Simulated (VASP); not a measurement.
**TiSb2: cell size against the level of theory**

Which functional gives the lattice of TiSb2 as experiment finds it, and is a dearer one worth its cost? The levels: LDA, PBEsol, r2SCAN, r2SCAN + rVV10, optB88-vdW and BLYP + D3(BJ). The start is a cell from a database of measured crystal structures.

Program: VASP 6.6.1. Level of theory: LDA; plane waves and PAW (Ti_sv, Sb), in the first sound run; inputs show where later runs differ. Results are calculated unless marked as measured.

**Measured values to reproduce.**

“The de Hass-van Alphen quantum oscillations in a three-dimensional Dirac semimetal TiSb2” (2020, arxiv:2001.07165) reports for TiSb2, tetragonal CuAl2-type, by single crystal X-ray diffraction (Sb self-flux grown single crystal, 298 K): lattice constant a 6.649 Å; lattice constant c 5.7976 Å.

Report form: the programs' logs are mostly left out.

### Step 1. Set-up

Before any relaxation, the start is as follows. The structure is tetragonal, space group I4/mcm (No. 140). Conventional cell: a = 6.660 Å, b = 6.660 Å, c = 5.818 Å, α = 90.00°, β = 90.00°, γ = 90.00°. Nearest to Ti lie 2 Ti at 2.91 Å and 8 Sb at 2.92 Å. Sb has 1 Sb at 2.85 Å and 4 Ti at 2.92 Å nearest. Farther neighbours are not listed.

As a file:

```cif
data_structure
_symmetry_space_group_name_H-M 'P 1'
_symmetry_Int_Tables_number 1
_cell_length_a 5.5353
_cell_length_b 5.5353
_cell_length_c 5.5353
_cell_angle_alpha 106.033
_cell_angle_beta 106.033
_cell_angle_gamma 116.592
_cell_volume 129.03
loop_
_atom_site_label
_atom_site_type_symbol
_atom_site_fract_x
_atom_site_fract_y
_atom_site_fract_z
_atom_site_occupancy
Ti1 Ti 0.25000 0.25000 0.00000 1
Ti2 Ti 0.75000 0.75000 0.00000 1
Sb3 Sb 0.65156 0.15156 0.80312 1
Sb4 Sb 0.15156 0.34844 0.50000 1
Sb5 Sb 0.34844 0.84844 0.19688 1
Sb6 Sb 0.84844 0.65156 0.50000 1
```

### Step 2. Relaxation with LDA

Properties are meant for the cell that this level of theory prefers, so cell and atoms are relaxed first (ISIF = 3) until forces and stress are small; EDIFFG sets the threshold. LDA, the lowest rung, knows the local density alone.

INCAR

```
SYSTEM = TiSb2
PREC = Accurate
ENCUT = 520
EDIFF = 1E-06
NELM = 100
ISMEAR = -1
SIGMA = 0.05
LREAL = .FALSE.
ALGO = Normal
GGA = CA
NBANDS = 28
LASPH = .TRUE.
LORBIT = 11
LWAVE = .FALSE.
LCHARG = .FALSE.
KPAR = 4
IBRION = 2
NSW = 60
ISIF = 3
EDIFFG = -0.01
```

POSCAR

```
TiSb2
1.0
   -3.3300000000      3.3300000000      2.9090000000
    3.3300000000     -3.3300000000      2.9090000000
    3.3300000000      3.3300000000     -2.9090000000
Ti Sb
2 4
Direct
    0.2500000000      0.2500000000      0.0000000000
    0.7500000000      0.7500000000      0.0000000000
    0.6515600000      0.1515600000      0.8031200000
    0.1515600000      0.3484400000      0.5000000000
    0.3484400000      0.8484400000      0.1968800000
    0.8484400000      0.6515600000      0.5000000000
```

KPOINTS

```
Automatic mesh
0
Gamma
6 6 6
0 0 0
```

PAW data sets: Ti_sv and Sb (PBE family, release 64).

Launch:

```console
$ mpirun -np 4 vasp_std
```

Wall time 4.5 min (4 MPI ranks of AMD EPYC 7R43, shared host); peak memory 0.97 GiB; 17 min of CPU time.

The k-mesh is coarse for a metal. The PAW data sets were made with PBE, though LDA sets exist; this is a small mismatch. The run keeps the 16 symmetry operations of its start, so it cannot find a distortion of lower symmetry.

The steps of the relaxation:

```tsv
step	energy less that of the first step (eV)	largest force (eV/Å)	pressure (GPa)	volume (Å³)
1	0.0000	0.2113	-4.02	129.03
2	-0.0289	0.1593	4.11	119.21
3	-0.0776	0.1869	0.20	123.40
4	-0.0872	0.0447	0.08	123.36
5	-0.0884	0.0188	0.03	123.34
6	-0.0884	0.0227	0.03	123.34
7	-0.0885	0.0113	-0.02	123.40
8	-0.0885	0.0067	-0.05	123.43
```

```tsv
conventional cell, symmetrised	before	after	change
a (Å)	6.660	6.607	-0.8 %
b (Å)	6.660	6.607	-0.8 %
c (Å)	5.818	5.656	-2.8 %
volume (Å³/atom)	21.51	20.57	-4.3 %
```

The atoms that moved most (Å, as changes of fractional coordinates times the final cell):

```tsv
atom	dx	dy	dz	length
Sb3	0.012	0.012	0.000	0.018
Sb4	-0.012	0.012	0.000	0.018
Sb5	-0.012	-0.012	0.000	0.018
Sb6	0.012	-0.012	0.000	0.018
```

The relaxed structure:

```xyz
6
Lattice="-3.3034 3.3034 2.8278 3.3034 -3.3034 2.8278 3.3034 3.3034 -2.8278" Properties=species:S:1:pos:R:3 pbc="T T T"
Ti    0.0000    0.0000    1.4139
Ti    0.0000    0.0000    4.2417
Sb    1.0137    4.3171    0.0000
Sb    2.2896    1.0137    0.0000
Sb    2.2896   -1.0137    2.8278
Sb    1.0137    2.2896    2.8278
```

Numbers from this step:

```yaml
electrons: 44
bands: 28
irreducible_k_points: 30
symmetry_operations: 16
free_energy_toten: -39.34 eV
energy_at_zero_smearing: -39.33 eV
fermi_energy: 10.03 eV
pressure: -0.04760 GPa
metallic: yes
scf_cycles_over_all_ionic_steps: 63
```

It ends with a largest force of 0.007 eV/Å and a pressure of -0.05 GPa. The volume lies -4.3 % from that of the database's start, which holds the thermal and zero-point expansion of its experiment. LDA is known to overbind. The conventional cell has a = 6.607 and c = 5.656 Å.

### Step 3. Relaxation with PBEsol

This step: PBEsol; plane waves and PAW (Ti_sv, Sb) (VASP 6.6.1).

PBEsol restores the gradient expansion of exchange and is tuned for the cells of solids.

INCAR: that of step 2 with these lines changed.

```diff
@@ -9,3 +9,3 @@
 ALGO = Normal
-GGA = CA
+GGA = PS
 NBANDS = 28
```

POSCAR is that of step 2.

KPOINTS is that of step 2.

Launch:

```console
$ mpirun -np 4 vasp_std
```

Elapsed: 3.7 min, on 4 MPI ranks; peak memory 1.1 GiB; 15 min of CPU time.

The PAW data sets were made with PBE, which is usual practice but a small mismatch for other functionals.

Relaxation path:

```tsv
step	energy less that of the first step (eV)	largest force (eV/Å)	pressure (GPa)	volume (Å³)
1	0.0000	0.1852	-2.08	129.03
2	-0.0199	0.0953	1.79	123.88
3	-0.0277	0.1280	0.38	125.62
4	-0.0347	0.0163	0.13	125.76
5	-0.0352	0.0186	0.06	125.80
6	-0.0352	0.0213	0.05	125.81
7	-0.0353	0.0089	-0.05	125.93
```

```tsv
conventional cell, symmetrised	before	after	change
a (Å)	6.660	6.651	-0.1 %
b (Å)	6.660	6.651	-0.1 %
c (Å)	5.818	5.693	-2.2 %
volume (Å³/atom)	21.51	20.99	-2.4 %
```

The atoms that moved most (Å, as changes of fractional coordinates times the final cell):

```tsv
atom	dx	dy	dz	length
Sb3	0.010	0.010	0.000	0.014
Sb4	-0.010	0.010	0.000	0.014
Sb5	-0.010	-0.010	0.000	0.014
Sb6	0.010	-0.010	0.000	0.014
```

Final coordinates:

```
Ti Sb
1.0
    -3.32575    3.32575    2.84638
     3.32575   -3.32575    2.84638
     3.32575    3.32575   -2.84638
Ti Sb
2 4
Direct
  0.25000 0.25000 0.00000
  0.75000 0.75000 0.00000
  0.65309 0.15309 0.80618
  0.15309 0.34691 0.50000
  0.34691 0.84691 0.19382
  0.84691 0.65309 0.50000
```

This step gave:

| Quantity | Value |
| --- | --- |
| free energy (TOTEN) | -37.73 eV |
| energy at zero smearing | -37.73 eV |
| Fermi energy | 9.914 eV |
| pressure | -0.04778 GPa |
| SCF cycles over all ionic steps | 60 |

It ends at 20.99 Å³/atom, -2.4 % from the start, with -0.05 GPa left. The conventional cell has a = 6.651 and c = 5.693 Å.

### Step 4. Relaxation with r2SCAN

This step: r2SCAN; plane waves and PAW (Ti_sv, Sb) (VASP 6.6.1).

r2SCAN adds the kinetic-energy density, costs more than a GGA and is run with LASPH.

INCAR: that of step 3 with these lines changed.

```diff
@@ -9,5 +9,5 @@
 ALGO = Normal
-GGA = PS
+METAGGA = R2SCAN
+LASPH = .TRUE.
 NBANDS = 28
-LASPH = .TRUE.
 LORBIT = 11
```

POSCAR is that of step 3.

KPOINTS is that of step 3.

Launch:

```console
$ mpirun -np 4 vasp_std
```

It took 12 min on 4 MPI ranks; peak memory 1.2 GiB; 49 min of CPU time.

Relaxation path:

```tsv
step	energy less that of the first step (eV)	largest force (eV/Å)	pressure (GPa)	volume (Å³)
1	0.0000	0.0563	1.11	129.03
2	-0.0042	0.0158	-1.06	131.83
3	-0.0078	0.0121	-0.20	130.68
4	-0.0094	0.0006	-0.07	130.43
5	-0.0097	0.0087	0.00	130.28
```

```tsv
conventional cell, symmetrised	before	after	change
a (Å)	6.660	6.712	+0.8 %
b (Å)	6.660	6.712	+0.8 %
c (Å)	5.818	5.784	-0.6 %
volume (Å³/atom)	21.51	21.71	+1.0 %
```

The relaxed structure:

```
Ti Sb
1.0
    -3.35580    3.35580    2.89208
     3.35580   -3.35580    2.89208
     3.35580    3.35580   -2.89208
Ti Sb
2 4
Direct
  0.25000 0.25000 0.00000
  0.75000 0.75000 0.00000
  0.65186 0.15186 0.80372
  0.15186 0.34814 0.50000
  0.34814 0.84814 0.19628
  0.84814 0.65186 0.50000
```

It ends at 21.71 Å³/atom, +1.0 % from the start, with 0.00 GPa left. The conventional cell has a = 6.712 and c = 5.784 Å.

### Step 5. Relaxation with r2SCAN + rVV10

This step: r2SCAN with rVV10; plane waves and PAW (Ti_sv, Sb) (VASP 6.6.1).

LUSE_VDW switches on a nonlocal correlation term for dispersion.

INCAR: that of step 4 with these lines changed.

```diff
@@ -10,2 +10,6 @@
 METAGGA = R2SCAN
+LUSE_VDW = .TRUE.
+IVDW_NL = 2
+BPARAM = 11.95
+CPARAM = 0.0093
 LASPH = .TRUE.
```

POSCAR is that of step 4.

KPOINTS is that of step 4.

Launch:

```console
$ mpirun -np 4 vasp_std
```

Wall time 35 min (4 MPI ranks); peak memory 2.4 GiB.

Step by step:

```tsv
step	energy less that of the first step (eV)	largest force (eV/Å)	pressure (GPa)	volume (Å³)
1	0.0000	0.0632	0.29	129.03
2	-0.0052	0.0032	-0.38	129.75
3	-0.0052	0.0037	-0.46	129.83
4	-0.0067	0.0184	0.13	128.95
5	-0.0068	0.0150	-0.02	129.16
6	-0.0068	0.0148	0.00	129.17
7	-0.0064	0.0094	-0.24	129.50
8	-0.0068	0.0145	-0.04	129.19
9	-0.0068	0.0036	0.00	129.14
```

```tsv
conventional cell, symmetrised	before	after	change
a (Å)	6.660	6.696	+0.5 %
b (Å)	6.660	6.696	+0.5 %
c (Å)	5.818	5.761	-1.0 %
volume (Å³/atom)	21.51	21.52	+0.1 %
```

Final coordinates:

```
Ti Sb
1.0
    -3.34793    3.34793    2.88048
     3.34793   -3.34793    2.88048
     3.34793    3.34793   -2.88048
Ti Sb
2 4
Direct
  0.25000 0.25000 0.00000
  0.75000 0.75000 0.00000
  0.65193 0.15193 0.80386
  0.15193 0.34807 0.50000
  0.34807 0.84807 0.19614
  0.84807 0.65193 0.50000
```

It ends at 21.52 Å³/atom, +0.1 % from the start, with 0.00 GPa left. The conventional cell has a = 6.696 and c = 5.761 Å. Against plain r2SCAN, the dispersion term moves a by -0.2 % and c by -0.4 %.

### Step 6. Relaxation with optB88-vdW

This step: optB88-vdW; plane waves and PAW (Ti_sv, Sb) (VASP 6.6.1).

optB88-vdW pairs nonlocal correlation with a B88-type exchange refitted to the binding of molecular dimers.

INCAR: that of step 5 with these lines changed.

```diff
@@ -9,7 +9,7 @@
 ALGO = Normal
-METAGGA = R2SCAN
+GGA = BO
+AGGAC = 0
 LUSE_VDW = .TRUE.
-IVDW_NL = 2
-BPARAM = 11.95
-CPARAM = 0.0093
+PARAM1 = 0.1833333333
+PARAM2 = 0.22
 LASPH = .TRUE.
```

POSCAR is that of step 5.

KPOINTS is that of step 5.

Launch:

```console
$ mpirun -np 4 vasp_std
```

Run time: 11 min. Hardware: 4 MPI ranks; peak memory 2.7 GiB.

It ends at 22.06 Å³/atom, +2.6 % from the start, with 0.02 GPa left. The conventional cell has a = 6.747 and c = 5.815 Å.

### Step 7. Relaxation with BLYP + D3(BJ)

This step: BLYP with D3(BJ); plane waves and PAW (Ti_sv, Sb) (VASP 6.6.1).

BLYP comes from molecular chemistry and underbinds dense solids. A dispersion term adds the long-range attraction that semilocal functionals lack. D3 with Becke-Johnson damping keeps a finite attraction at short range.

INCAR

```
SYSTEM = TiSb2
PREC = Accurate
ENCUT = 520
EDIFF = 1E-06
NELM = 100
ISMEAR = -1
SIGMA = 0.05
LREAL = .FALSE.
ALGO = Normal
GGA = B5
ALDAX = 1
AGGAX = 1
AGGAC = 1
ALDAC = 0
IVDW = 12
VDW_S6 = 1
VDW_S8 = 2.6996
VDW_A1 = 0.4298
VDW_A2 = 4.2359
NBANDS = 28
LASPH = .TRUE.
LORBIT = 11
LWAVE = .FALSE.
LCHARG = .FALSE.
KPAR = 4
IBRION = 2
NSW = 60
ISIF = 3
EDIFFG = -0.01
```

POSCAR is that of step 6.

KPOINTS is that of step 6.

Launch:

```console
$ mpirun -np 4 vasp_std
```

The job ended after 8.9 min (4 MPI ranks; peak memory 1.2 GiB; 35 min of CPU time).

It ends at 20.86 Å³/atom, -3.0 % from the start, with 0.02 GPa left. The conventional cell has a = 6.636 and c = 5.683 Å.

### Step 8. The cells as a table

This step: relaxed cells at several levels; plane waves and PAW (VASP 6.6.1).

No new run; the numbers come from the runs before.

Lengths are those of the conventional cell; cost is the wall time of each run, as given at its step, times its ranks, without the set-up around it. Results by level, by row:

```tsv
level	volume (Å³/atom)	change from the start (%)	a (Å)	c (Å)	cost (core minutes)
LDA	20.57	-4.3	6.607	5.656	17.9
PBEsol	20.99	-2.4	6.651	5.693	14.9
r2SCAN	21.71	1	6.712	5.784	48.8
r2SCAN + rVV10	21.52	0.1	6.696	5.761	139
optB88-vdW	22.06	2.6	6.747	5.815	42.8
BLYP + D3(BJ)	20.86	-3	6.636	5.683	35.4
```

### Step 9. Outcome

```json
{
  "volume, LDA": "20.57 Å³/atom",
  "volume, PBEsol": "20.99 Å³/atom",
  "volume, r2SCAN": "21.71 Å³/atom",
  "volume, r2SCAN + rVV10": "21.52 Å³/atom",
  "volume, optB88-vdW": "22.06 Å³/atom",
  "volume, BLYP + D3(BJ)": "20.86 Å³/atom"
}
```

What this shows: For TiSb2 the levels give volumes between 20.57 Å³/atom (LDA) and 22.06 Å³/atom (optB88-vdW), a spread of 7.2 %, while the cost of the finished runs spans a factor of 9.3. Within 1 % of experiment on every length: r2SCAN and r2SCAN + rVV10. The nearest, r2SCAN + rVV10, took 2.8 times the core time of r2SCAN and lowers the largest miss from 0.94 to 0.70 %. Thermal and zero-point expansion, often some tenths of a per cent in length, bear on this order: with the measured lengths lowered by an assumed 0.4 % the nearest is still r2SCAN + rVV10. The costs hold the number of ionic steps as well as the price of the functional. Adding rVV10 to r2SCAN changes the volume by -0.9 % (a by -0.2 % and c by -0.4 %). Within 0.02 Å all end in space group I4/mcm; the runs can't lower the symmetry of the start. The k-sampling is coarse for a metal, so the Fermi level, pressures and the shape of the cell carry errors. Each is a single relaxation on the plane waves of the start cell, so larger changes of volume carry a basis-set error that was not tested here.

Comparison with the measured values:

| quantity | measured | LDA | PBEsol | r2SCAN | r2SCAN + rVV10 | optB88-vdW | BLYP + D3(BJ) |
| --- | --- | --- | --- | --- | --- | --- | --- |
| lattice constant a (Å) | 6.649 | 6.607 (-0.6 %) | 6.651 (+0.0 %) | 6.712 (+0.9 %) | 6.696 (+0.7 %) | 6.747 (+1.5 %) | 6.636 (-0.2 %) |
| lattice constant c (Å) | 5.7976 | 5.656 (-2.4 %) | 5.693 (-1.8 %) | 5.784 (-0.2 %) | 5.761 (-0.6 %) | 5.815 (+0.3 %) | 5.683 (-2.0 %) |

Measured values from arxiv:2001.07165 (2020).

How well it matches: For the lattice constant a, of the levels listed nearest comes PBEsol (+0.0 %, good agreement) and farthest optB88-vdW (+1.5 %, fair agreement). For the lattice constant c, of the levels listed nearest comes r2SCAN (-0.2 %, good agreement) and farthest LDA (-2.4 %, a clear miss). The grades are ours: good and fair within 0.7 and 1.5 % for the lattice constant a and 0.8 and 2 % for the lattice constant c. For lattice constants the calculation has a static lattice, without zero-point motion or thermal expansion (measured at up to 298 K).

[Lines on the potential files, build, host, timing and source positions are cut from VASP's logs without a mark.]

[Logs are printed without paths, hosts, clocks, repeated set-up lines and the standing remarks that a program may print on its own settings, such as how far it seeks lower states.]

[Hosts, paths, dates, database ids (printed as entryN), source tags and the programs' standing remarks are cut or masked in the printed files.]

[A measured line is paired with the nearest computed mode of its activity, which favours agreement.]

[In band tables of VASP the shares of atoms and orbitals are scaled to a sum of 1 inside the atoms' spheres.]
